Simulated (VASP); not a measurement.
# GePt under strain, part 2 of 4

Aim: follow the pressure of GePt through compression, expansion and shear. All runs use LDA. Left out of this account: at least 1 further run (fields: a reference on another mesh). The start is a cell from a database of measured crystal structures.

VASP 6.6.1; LDA; plane waves and PAW (Ge_d, Pt).

Still holding for the runs below: Spin-orbit coupling is off here; it can split and shift levels that hold much weight on Pt by tenths of an eV or more.

So far, pressure (GPa): step 2 (bands, cell as listed) -2.23.

## (3) Bands, volume times 1.04

The cell is expanded evenly, with fractional positions held.

INCAR

```
SYSTEM = GePt
PREC = Accurate
ENCUT = 410
EDIFF = 1E-06
NELM = 100
ISMEAR = -1
SIGMA = 0.05
LREAL = .FALSE.
ALGO = Normal
GGA = CA
NBANDS = 71
LASPH = .TRUE.
LORBIT = 11
LWAVE = .FALSE.
LCHARG = .FALSE.
KPAR = 8
```

POSCAR

```
GePt
1.0
    5.7942586304      0.0000000000      0.0000000000
    0.0000000000      3.7456503159      0.0000000000
    0.0000000000      0.0000000000      6.1640618128
Ge Pt
4 4
Direct
    0.1850000000      0.2500000000      0.5900000000
    0.3150000000      0.7500000000      0.0900000000
    0.6850000000      0.2500000000      0.9100000000
    0.8150000000      0.7500000000      0.4100000000
    0.9995000000      0.2500000000      0.1908000000
    0.5005000000      0.7500000000      0.6908000000
    0.4995000000      0.2500000000      0.3092000000
    0.0005000000      0.7500000000      0.8092000000
```

KPOINTS

```
Automatic mesh
0
Gamma
5 8 5
0 0 0
```

KPOINTS_OPT

```
Line mode
12
Line-mode
Reciprocal
  0.00000000   0.00000000   0.00000000 GAMMA
  0.00000000  -0.50000000   0.00000000 X

  0.00000000  -0.50000000   0.00000000 X
 -0.50000000  -0.50000000   0.00000000 S

 -0.50000000  -0.50000000   0.00000000 S
 -0.50000000   0.00000000   0.00000000 Y

 -0.50000000   0.00000000   0.00000000 Y
  0.00000000   0.00000000   0.00000000 GAMMA

  0.00000000   0.00000000   0.00000000 GAMMA
  0.00000000   0.00000000  -0.50000000 Z

  0.00000000   0.00000000  -0.50000000 Z
  0.00000000  -0.50000000  -0.50000000 U

  0.00000000  -0.50000000  -0.50000000 U
 -0.50000000  -0.50000000  -0.50000000 R

 -0.50000000  -0.50000000  -0.50000000 R
 -0.50000000   0.00000000  -0.50000000 T

 -0.50000000   0.00000000  -0.50000000 T
  0.00000000   0.00000000  -0.50000000 Z

 -0.50000000   0.00000000   0.00000000 Y
 -0.50000000   0.00000000  -0.50000000 T

  0.00000000  -0.50000000  -0.50000000 U
  0.00000000  -0.50000000   0.00000000 X

 -0.50000000  -0.50000000   0.00000000 S
 -0.50000000  -0.50000000  -0.50000000 R
```

Potentials, in the order of the species: Ge_d and Pt (LDA family, release 64).

Launch:

```sh
> mpirun -np 8 vasp_std
```

The program printed:

```text
[banner, memory and clock lines left out]
running    8 mpi-ranks, on    1 nodes
 distrk:  each k-point on    1 cores,    8 groups
 distr:  one band on    1 cores,    1 groups

 POSCAR found type information on POSCAR GePt
 POSCAR found :  2 types and       8 ions
 [... a notice as in an earlier step ...]

 LDA part: xc-table for (Slater(with rela. corr.)+CA(PZ))
 , standard interpolation
 POSCAR, INCAR and KPOINTS ok, starting setup
 FFT: planning ... GRIDC
 FFT: planning ... GRID_SOFT
 FFT: planning ... GRID
 WAVECAR not read
 entering main loop
       N       E                     dE             d eps       ncg     rms          rms(c)
DAV:   1     0.106949422875E+04    0.10695E+04   -0.33497E+04  9148   0.296E+03
DAV:   2     0.144412183308E+03   -0.92508E+03   -0.84577E+03  6390   0.871E+02
DAV:   3    -0.442678638980E+02   -0.18868E+03   -0.17898E+03  6773   0.191E+02
DAV:   4    -0.564324235620E+02   -0.12165E+02   -0.12015E+02  7405   0.567E+01
DAV:   5    -0.567294365673E+02   -0.29701E+00   -0.29684E+00  7047   0.935E+00    0.201E+01
DAV:   6    -0.549685365723E+02    0.17609E+01   -0.47808E+00  7659   0.103E+01    0.933E+00
DAV:   7    -0.547146812497E+02    0.25386E+00   -0.42635E-01  8672   0.567E+00    0.500E+00
DAV:   8    -0.546438583199E+02    0.70823E-01   -0.13117E-01  7884   0.161E+00    0.622E-01
DAV:   9    -0.546420917024E+02    0.17666E-02   -0.10307E-02  8656   0.861E-01    0.329E-01
DAV:  10    -0.546415602712E+02    0.53143E-03   -0.26020E-03  8836   0.396E-01    0.609E-02
DAV:  11    -0.546415458830E+02    0.14388E-04   -0.15596E-04  7054   0.913E-02    0.230E-02
DAV:  12    -0.546415450469E+02    0.83609E-06   -0.13243E-05  8773   0.294E-02    0.496E-03
DAV:  13    -0.546415449405E+02    0.10638E-06   -0.10640E-06  4792   0.761E-03
   1 F= -.54641545E+02 E0= -.54632599E+02  d E =-.178917E-01
 Start KPOINTS_OPT (optional k-point list driver)
k-point batch [1-45\144]
       N       E                     dE             ncg
DAV:   1     0.323110940564E+05   -0.45216E+05     9177
DAV:   2    -0.947305623996E+04   -0.41784E+05     6406
DAV:   3    -0.178818223868E+05   -0.84088E+04     6804
DAV:   4    -0.184186201061E+05   -0.53680E+03     7406
DAV:   5    -0.184321825534E+05   -0.13562E+02     7072
DAV:   6    -0.184327528468E+05   -0.57029E+00     8146
DAV:   7    -0.184327730280E+05   -0.20181E-01     7456
DAV:   8    -0.184327741484E+05   -0.11204E-02     8224
DAV:   9    -0.184327741973E+05   -0.48917E-04     5653
DAV:  10    -0.184327742000E+05   -0.26359E-05     4428
DAV:  11    -0.184327742004E+05   -0.43844E-06     4064
[...]
k-point batch [136-144\144]
       N       E                     dE             ncg
DAV:   1     0.743187227973E+05   -0.19251E+05     1824
DAV:   2     0.660176674958E+05   -0.83011E+04     1278
DAV:   3     0.643351103757E+05   -0.16826E+04     1373
DAV:   4     0.642258908415E+05   -0.10922E+03     1437
DAV:   5     0.642231055138E+05   -0.27853E+01     1398
DAV:   6     0.642229866870E+05   -0.11883E+00     1601
DAV:   7     0.642229825841E+05   -0.41029E-02     1510
DAV:   8     0.642229823846E+05   -0.19951E-03     1597
DAV:   9     0.642229823740E+05   -0.10578E-04     1111
DAV:  10     0.642229823735E+05   -0.49744E-06      843
```

Run time: 56 s. Hardware: 8 MPI ranks of Intel Xeon 6975P-C (Granite Rapids), shared host; peak memory 4 GiB; 7.4 min of CPU time.

Parts of OUTCAR (step 3):

```text
  LATTYP: Found a simple orthorhombic cell.
 ALAT       =     3.7456503159
 B/A-ratio  =     1.5469299432
 C/A-ratio  =     1.6456586421

 Found     45 irreducible k-points:

   dimension x,y,z NGX =    40 NGY =   28 NGZ =   42
   dimension x,y,z NGXF=    80 NGYF=   56 NGZF=   84

   ENCUT  =  410.0 eV  30.13 Ry    5.49 a.u.   9.57  6.18 10.18*2*pi/ulx,y,z

   NELECT =      96.0000    total number of electrons

 E-fermi :   8.9820

 k-point     1 :       0.0000    0.0000    0.0000
  band No.  band energies     occupation
    ...
     44       6.4287      2.00000
     45       6.6786      2.00000
     46       7.6385      2.00000
     47       7.6464      2.00000
     48       8.0892      2.00000
     49       9.6282      0.00000
     50       9.7438      0.00000
     51      11.9483      0.00000
     52      12.1482      0.00000
     53      12.3482      0.00000
    ...

 k-point     2 :       0.2000    0.0000    0.0000
  band No.  band energies     occupation
    ...
     44       6.4814      2.00000
     45       6.5452      2.00000
     46       7.3528      2.00000
     47       8.1212      2.00000
     48       8.3020      2.00000
     49       9.9373      0.00000
     50      10.3621      0.00000
     51      11.4701      0.00000
     52      11.8204      0.00000
     53      12.1653      0.00000
    ...

  Total       -7.5144869     -6.5397639     -7.6999115      0.0000000      0.0000000      0.0000000
  in kB      -89.9948838    -78.3214217    -92.2155636      0.0000000      0.0000000      0.0000000
  external PRESSURE =     -86.8439563 kB  Pullay stress =       0.0000000 kB

  energy-cutoff  :      410.00
  volume of cell :      133.78
      direct lattice vectors                 reciprocal lattice vectors
     5.794258630  0.000000000  0.000000000     0.172584633  0.000000000  0.000000000
     0.000000000  3.745650316  0.000000000     0.000000000  0.266976337  0.000000000
     0.000000000  0.000000000  6.164061813     0.000000000  0.000000000  0.162230690

 POSITION                                       TOTAL-FORCE (eV/Angst)
 -----------------------------------------------------------------------------------
      1.07194      0.93641      3.63680         0.139377     -0.000000     -0.078194
      1.82519      2.80924      0.55477        -0.139377     -0.000000     -0.078194
      3.96907      0.93641      5.60930         0.139377     -0.000000      0.078194
      4.72232      2.80924      2.52727        -0.139377     -0.000000      0.078194
      5.79136      0.93641      1.17610        -0.116342      0.000000      0.052672
      2.90003      2.80924      4.25813         0.116342      0.000000      0.052672
      2.89423      0.93641      1.90593        -0.116342      0.000000     -0.052672
      0.00290      2.80924      4.98796         0.116342      0.000000     -0.052672
 -----------------------------------------------------------------------------------
    total drift:                                0.000000     -0.000000      0.000000

  FREE ENERGIE OF THE ION-ELECTRON SYSTEM (eV)
  ---------------------------------------------------
  free  energy   TOTEN  =       -54.6415449405 eV

  energy  without entropy=      -54.6236532328  energy(sigma->0) =      -54.63259909

 total charge
# of ion       s       p       d       tot
------------------------------------------
    1        1.139   1.110  10.086  12.336
    2        1.139   1.110  10.086  12.336
    3        1.139   1.110  10.086  12.336
    4        1.139   1.110  10.086  12.336
    5        0.646   0.586   8.162   9.394
    6        0.646   0.586   8.162   9.394
    7        0.646   0.586   8.162   9.394
    8        0.646   0.586   8.162   9.394
--------------------------------------------------
tot          7.140   6.783  72.994  86.917

[... 4 parts as in an earlier step ...]

[... 6 further parts left out ...]
```

This step gave:

```yaml
free_energy_toten: -54.6415 eV
energy_at_zero_smearing: -54.6326 eV
fermi_energy: 8.982 eV
pressure: -8.684 GPa
```

Electronic bands along the path, in eV, zero at the Fermi level; # counts the bands kept in this run:

```tsv
point	#23	#24	#25	#26	#27	#28	#29	#30
Γ	-2.30	-1.34	-1.34	-0.89	0.65	0.76	2.97	3.17
0.45 of the way	-2.25	-1.08	-0.96	-0.57	0.59	0.87	1.19	1.88
X	-2.41	-2.41	-1.52	-1.52	-0.13	-0.13	1.98	1.98
0.55 of the way	-2.08	-2.08	-1.67	-1.67	0.18	0.18	1.18	1.18
S	-1.81	-1.81	-1.81	-1.81	0.58	0.58	0.58	0.58
0.55 of the way	-1.78	-1.78	-0.85	-0.85	0.51	0.51	2.12	2.12
Y	-2.33	-2.33	-0.01	-0.01	1.35	1.35	2.19	2.19
0.45 of the way	-2.47	-1.83	-0.77	-0.24	0.98	1.89	2.10	2.70
Γ	-2.30	-1.34	-1.34	-0.89	0.65	0.76	2.97	3.17
0.55 of the way	-1.88	-1.57	-0.73	-0.27	1.08	1.08	2.25	2.30
Z	-1.74	-1.74	0.01	0.01	1.09	1.09	1.76	1.76
0.45 of the way	-1.66	-1.66	-0.87	-0.87	0.58	0.58	2.28	2.28
U	-2.36	-2.36	-2.01	-2.01	0.51	0.51	0.95	0.95
0.45 of the way	-2.38	-2.38	-2.30	-2.30	1.36	1.36	1.47	1.47
R	-2.34	-2.34	-2.34	-2.34	2.40	2.40	2.40	2.40
0.45 of the way	-1.22	-1.22	-0.80	-0.80	0.56	0.56	1.68	1.68
T	-1.34	-1.34	0.71	0.71	1.75	1.75	2.62	2.62
0.45 of the way	-1.41	-1.41	-0.01	-0.01	1.68	1.68	1.85	1.85
Z	-1.74	-1.74	0.01	0.01	1.09	1.09	1.76	1.76
jump to Y	-2.33	-2.33	-0.01	-0.01	1.35	1.35	2.19	2.19
0.55 of the way	-1.95	-1.95	0.43	0.43	1.75	1.75	1.90	1.90
T	-1.34	-1.34	0.71	0.71	1.75	1.75	2.62	2.62
jump to U	-2.36	-2.36	-2.01	-2.01	0.51	0.51	0.95	0.95
0.45 of the way	-2.28	-2.28	-1.87	-1.87	0.07	0.07	0.98	0.98
X	-2.41	-2.41	-1.52	-1.52	-0.13	-0.13	1.98	1.98
jump to S	-1.81	-1.81	-1.81	-1.81	0.58	0.58	0.58	0.58
```

Of the projections kept (Ge, Pt), the largest for each band there, as a share of the weight inside these atoms' spheres; weight between the spheres isn't counted:

```tsv
point	#23	#24	#25	#26	#27	#28	#29	#30
Γ	Pt 0.69	Ge 0.60	Pt 0.82	Pt 0.85	Pt 0.82	Pt 0.63	Ge 0.66	Ge 0.73
X	Pt 0.88	Pt 0.88	Pt 0.74	Pt 0.74	Pt 0.85	Pt 0.85	Pt 0.57	Pt 0.57
S	Pt 0.85	Pt 0.85	Pt 0.85	Pt 0.85	Pt 0.74	Pt 0.74	Pt 0.74	Pt 0.74
Y	Pt 0.98	Pt 0.98	Pt 0.56	Pt 0.56	Pt 0.55	Pt 0.55	Ge 0.53	Ge 0.53
Γ	Pt 0.69	Ge 0.60	Pt 0.82	Pt 0.85	Pt 0.82	Pt 0.63	Ge 0.66	Ge 0.73
Z	Pt 0.75	Pt 0.75	Pt 0.80	Pt 0.80	Pt 0.56	Pt 0.56	Ge 0.59	Ge 0.59
```

Force by atom:

```tsv
atom	x (eV/Å)	y (eV/Å)	z (eV/Å)	size
Ge1	0.139	0.000	-0.078	0.160
Ge2	-0.139	0.000	-0.078	0.160
Ge3	0.139	0.000	0.078	0.160
Ge4	-0.139	0.000	0.078	0.160
Pt5	-0.116	0.000	0.053	0.128
Pt6	0.116	0.000	0.053	0.128
Pt7	-0.116	0.000	-0.053	0.128
Pt8	0.116	0.000	-0.053	0.128
```

 The pressure is -8.68 GPa.

For the pressure, step 2 gave -2.23 GPa; this run, with cell volume +4.0 %, gives -8.68 GPa.

## (4) Bands, volume times 1.08

The cell is expanded evenly, with fractional positions held.

INCAR is that of step 3.

Changes to POSCAR since step 3:

```diff
@@ -2,5 +2,5 @@
 1.0
-    5.7942586304      0.0000000000      0.0000000000
-    0.0000000000      3.7456503159      0.0000000000
-    0.0000000000      0.0000000000      6.1640618128
+    5.8676114634      0.0000000000      0.0000000000
+    0.0000000000      3.7930686449      0.0000000000
+    0.0000000000      0.0000000000      6.2420961957
 Ge Pt
```

KPOINTS is that of step 3.

KPOINTS_OPT is that of step 3.

Launch:

```sh
> mpirun -np 8 vasp_std
```

The program printed:

```text
[... set-up lines as in an earlier step ...]
 entering main loop
       N       E                     dE             d eps       ncg     rms          rms(c)
DAV:   1     0.106770472473E+04    0.10677E+04   -0.33527E+04  9129   0.293E+03
DAV:   2     0.143219396769E+03   -0.92449E+03   -0.84608E+03  6398   0.868E+02
DAV:   3    -0.436773489654E+02   -0.18690E+03   -0.17694E+03  6732   0.189E+02
DAV:   4    -0.560039442259E+02   -0.12327E+02   -0.12170E+02  7437   0.568E+01
DAV:   5    -0.563056825159E+02   -0.30174E+00   -0.30155E+00  7084   0.944E+00    0.183E+01
DAV:   6    -0.546227516246E+02    0.16829E+01   -0.49175E+00  7628   0.102E+01    0.857E+00
DAV:   7    -0.543625600656E+02    0.26019E+00   -0.45591E-01  8577   0.557E+00    0.468E+00
DAV:   8    -0.542919522546E+02    0.70608E-01   -0.13857E-01  7817   0.164E+00    0.653E-01
DAV:   9    -0.542900878092E+02    0.18644E-02   -0.10046E-02  8602   0.824E-01    0.345E-01
DAV:  10    -0.542894814861E+02    0.60632E-03   -0.28652E-03  8808   0.419E-01    0.567E-02
DAV:  11    -0.542894674377E+02    0.14048E-04   -0.16458E-04  7044   0.932E-02    0.221E-02
DAV:  12    -0.542894663057E+02    0.11320E-05   -0.14552E-05  8783   0.308E-02    0.523E-03
DAV:  13    -0.542894662312E+02    0.74540E-07   -0.11097E-06  4806   0.722E-03
   1 F= -.54289466E+02 E0= -.54279391E+02  d E =-.201506E-01
 Start KPOINTS_OPT (optional k-point list driver)
k-point batch [1-45\144]
       N       E                     dE             ncg
DAV:   1     0.305812100664E+05   -0.45851E+05     9084
DAV:   2    -0.113326948374E+05   -0.41914E+05     6390
DAV:   3    -0.197269639333E+05   -0.83943E+04     6763
DAV:   4    -0.202789385882E+05   -0.55197E+03     7389
DAV:   5    -0.202928535026E+05   -0.13915E+02     7019
DAV:   6    -0.202934313679E+05   -0.57787E+00     8254
DAV:   7    -0.202934510159E+05   -0.19648E-01     7267
DAV:   8    -0.202934521586E+05   -0.11427E-02     8496
DAV:   9    -0.202934522102E+05   -0.51571E-04     5555
DAV:  10    -0.202934522130E+05   -0.27740E-05     4338
DAV:  11    -0.202934522135E+05   -0.49348E-06     4035
[...]
k-point batch [136-144\144]
       N       E                     dE             ncg
DAV:   1     0.715121491746E+05   -0.18493E+05     1775
DAV:   2     0.630924339876E+05   -0.84197E+04     1286
DAV:   3     0.614038284127E+05   -0.16886E+04     1365
DAV:   4     0.612932150214E+05   -0.11061E+03     1405
DAV:   5     0.612903719309E+05   -0.28431E+01     1413
DAV:   6     0.612902532787E+05   -0.11865E+00     1585
DAV:   7     0.612902488071E+05   -0.44716E-02     1493
DAV:   8     0.612902485718E+05   -0.23532E-03     1644
DAV:   9     0.612902485623E+05   -0.94418E-05     1069
DAV:  10     0.612902485618E+05   -0.50339E-06      840
```

Elapsed: 57 s, on 8 MPI ranks; peak memory 4 GiB.

Parts of OUTCAR (step 4):

```text
  LATTYP: Found a simple orthorhombic cell.
 ALAT       =     3.7930686449
 B/A-ratio  =     1.5469299432
 C/A-ratio  =     1.6456586421

 Found     45 irreducible k-points:

   ENCUT  =  410.0 eV  30.13 Ry    5.49 a.u.   9.69  6.26 10.31*2*pi/ulx,y,z

   NELECT =      96.0000    total number of electrons

 E-fermi :   8.3804

 k-point     1 :       0.0000    0.0000    0.0000
  band No.  band energies     occupation
    ...
     44       5.9766      2.00000
     45       6.2357      2.00000
     46       7.1248      2.00000
     47       7.1897      2.00000
     48       7.5686      2.00000
     49       9.0073      0.00001
     50       9.0264      0.00000
     51      11.3180      0.00000
     52      11.5177      0.00000
     53      11.7126      0.00000
    ...

 k-point     2 :       0.2000    0.0000    0.0000
  band No.  band energies     occupation
    ...
     44       6.0250      2.00000
     45       6.0992      2.00000
     46       6.8454      2.00000
     47       7.5778      2.00000
     48       7.8189      1.99997
     49       9.2101      0.00000
     50       9.7627      0.00000
     51      10.8092      0.00000
     52      11.1950      0.00000
     53      11.5262      0.00000
    ...

  Total      -12.1847303    -11.0687844    -12.2463455     -0.0000000      0.0000000      0.0000000
  in kB     -140.5218939   -127.6521113   -141.2324789     -0.0000000      0.0000000      0.0000000
  external PRESSURE =    -136.4688280 kB  Pullay stress =       0.0000000 kB

  energy-cutoff  :      410.00
  volume of cell :      138.93
      direct lattice vectors                 reciprocal lattice vectors
     5.867611463  0.000000000  0.000000000     0.170427099  0.000000000  0.000000000
     0.000000000  3.793068645  0.000000000     0.000000000  0.263638783  0.000000000
     0.000000000  0.000000000  6.242096196     0.000000000  0.000000000  0.160202594

 POSITION                                       TOTAL-FORCE (eV/Angst)
 -----------------------------------------------------------------------------------
      1.08551      0.94827      3.68284         0.209036     -0.000000     -0.076612
      1.84830      2.84480      0.56179        -0.209036     -0.000000     -0.076612
      4.01931      0.94827      5.68031         0.209036      0.000000      0.076612
      4.78210      2.84480      2.55926        -0.209036     -0.000000      0.076612
      5.86468      0.94827      1.19099        -0.208467      0.000000      0.107455
      2.93674      2.84480      4.31204         0.208467      0.000000      0.107455
      2.93087      0.94827      1.93006        -0.208467      0.000000     -0.107455
      0.00293      2.84480      5.05110         0.208467      0.000000     -0.107455
 -----------------------------------------------------------------------------------
    total drift:                                0.000000     -0.000000      0.000000

  FREE ENERGIE OF THE ION-ELECTRON SYSTEM (eV)
  ---------------------------------------------------
  free  energy   TOTEN  =       -54.2894662312 eV

  energy  without entropy=      -54.2693156388  energy(sigma->0) =      -54.27939093

 total charge
# of ion       s       p       d       tot
------------------------------------------
    1        1.145   1.069  10.073  12.287
    2        1.145   1.069  10.073  12.287
    3        1.145   1.069  10.073  12.287
    4        1.145   1.069  10.073  12.287
    5        0.632   0.541   8.140   9.313
    6        0.632   0.541   8.140   9.313
    7        0.632   0.541   8.140   9.313
    8        0.632   0.541   8.140   9.313
--------------------------------------------------
tot          7.106   6.439  72.853  86.397

[... 5 parts as in an earlier step ...]

[... 6 further parts left out ...]
```

Numbers from this step:

* free energy (TOTEN): -54.2895 eV
* energy at zero smearing: -54.2794 eV
* Fermi energy: 8.380 eV
* pressure: -13.65 GPa

The electronic bands at the labelled points (eV, zero at the Fermi level; # counts the bands kept in this run):

```tsv
point	#23	#24	#25	#26	#27	#28	#29	#30
Γ	-2.14	-1.26	-1.19	-0.81	0.63	0.65	2.94	3.14
0.55 of the way	-2.16	-0.91	-0.90	-0.46	0.38	0.71	1.02	1.93
X	-2.27	-2.27	-1.40	-1.40	-0.12	-0.12	1.90	1.90
0.55 of the way	-1.95	-1.95	-1.53	-1.53	0.14	0.14	1.13	1.13
S	-1.70	-1.70	-1.70	-1.70	0.54	0.54	0.54	0.54
0.45 of the way	-1.63	-1.63	-0.97	-0.97	0.45	0.45	1.70	1.70
Y	-2.19	-2.19	-0.03	-0.03	1.39	1.39	2.12	2.12
0.45 of the way	-2.32	-1.72	-0.72	-0.15	0.87	1.89	2.05	2.67
Γ	-2.14	-1.26	-1.19	-0.81	0.63	0.65	2.94	3.14
0.45 of the way	-1.63	-1.53	-0.73	-0.42	0.87	1.05	2.35	2.47
Z	-1.62	-1.62	0.02	0.02	1.12	1.12	1.66	1.66
0.45 of the way	-1.54	-1.54	-0.82	-0.82	0.58	0.58	2.23	2.23
U	-2.22	-2.22	-1.87	-1.87	0.52	0.52	0.84	0.84
0.45 of the way	-2.24	-2.24	-2.16	-2.16	1.26	1.26	1.47	1.47
R	-2.20	-2.20	-2.20	-2.20	2.33	2.33	2.33	2.33
0.55 of the way	-0.95	-0.95	-0.20	-0.20	0.40	0.40	1.41	1.41
T	-1.29	-1.29	0.72	0.72	1.69	1.69	2.57	2.57
0.55 of the way	-1.38	-1.38	-0.06	-0.06	1.52	1.52	1.75	1.75
Z	-1.62	-1.62	0.02	0.02	1.12	1.12	1.66	1.66
jump to Y	-2.19	-2.19	-0.03	-0.03	1.39	1.39	2.12	2.12
0.45 of the way	-1.98	-1.98	0.28	0.28	1.76	1.76	1.79	1.79
T	-1.29	-1.29	0.72	0.72	1.69	1.69	2.57	2.57
jump to U	-2.22	-2.22	-1.87	-1.87	0.52	0.52	0.84	0.84
0.55 of the way	-2.11	-2.11	-1.67	-1.67	-0.03	-0.03	1.02	1.02
X	-2.27	-2.27	-1.40	-1.40	-0.12	-0.12	1.90	1.90
jump to S	-1.70	-1.70	-1.70	-1.70	0.54	0.54	0.54	0.54
```

Of the projections kept (Ge, Pt), the largest for each band there, as a share of the weight inside these atoms' spheres; weight between the spheres isn't counted:

```tsv
point	#23	#24	#25	#26	#27	#28	#29	#30
Γ	Pt 0.69	Pt 0.83	Ge 0.61	Pt 0.85	Pt 0.64	Pt 0.83	Ge 0.67	Ge 0.74
X	Pt 0.89	Pt 0.89	Pt 0.75	Pt 0.75	Pt 0.85	Pt 0.85	Pt 0.57	Pt 0.57
S	Pt 0.85	Pt 0.85	Pt 0.85	Pt 0.85	Pt 0.74	Pt 0.74	Pt 0.74	Pt 0.74
Y	Pt 0.98	Pt 0.98	Pt 0.57	Pt 0.57	Pt 0.54	Pt 0.54	Ge 0.53	Ge 0.53
Γ	Pt 0.69	Pt 0.83	Ge 0.61	Pt 0.85	Pt 0.64	Pt 0.83	Ge 0.67	Ge 0.74
Z	Pt 0.76	Pt 0.76	Pt 0.80	Pt 0.80	Pt 0.56	Pt 0.56	Ge 0.58	Ge 0.58
```

Force by atom:

```tsv
atom	x (eV/Å)	y (eV/Å)	z (eV/Å)	size
Ge1	0.209	0.000	-0.077	0.223
Ge2	-0.209	0.000	-0.077	0.223
Ge3	0.209	0.000	0.077	0.223
Ge4	-0.209	0.000	0.077	0.223
Pt5	-0.208	0.000	0.107	0.235
Pt6	0.208	0.000	0.107	0.235
Pt7	-0.208	0.000	-0.107	0.235
Pt8	0.208	0.000	-0.107	0.235
```

 The pressure is -13.65 GPa.

Between step 2 and this run (cell volume +8.0 %) the value for the pressure moves from -2.23 GPa to -13.6 GPa.

(Continued in part 3 of 4.)

[Lines on the potential files, build, host, timing and source positions are cut from VASP's logs without a mark.]

[Logs are printed without paths, hosts, clocks, repeated set-up lines and the standing remarks that a program may print on its own settings, such as how far it seeks lower states.]

[Hosts, paths, dates, database ids (printed as entryN), source tags and the programs' standing remarks are cut or masked in the printed files.]

[A measured line is paired with the nearest computed mode of its activity, which favours agreement.]

[In band tables of VASP the shares of atoms and orbitals are scaled to a sum of 1 inside the atoms' spheres.]
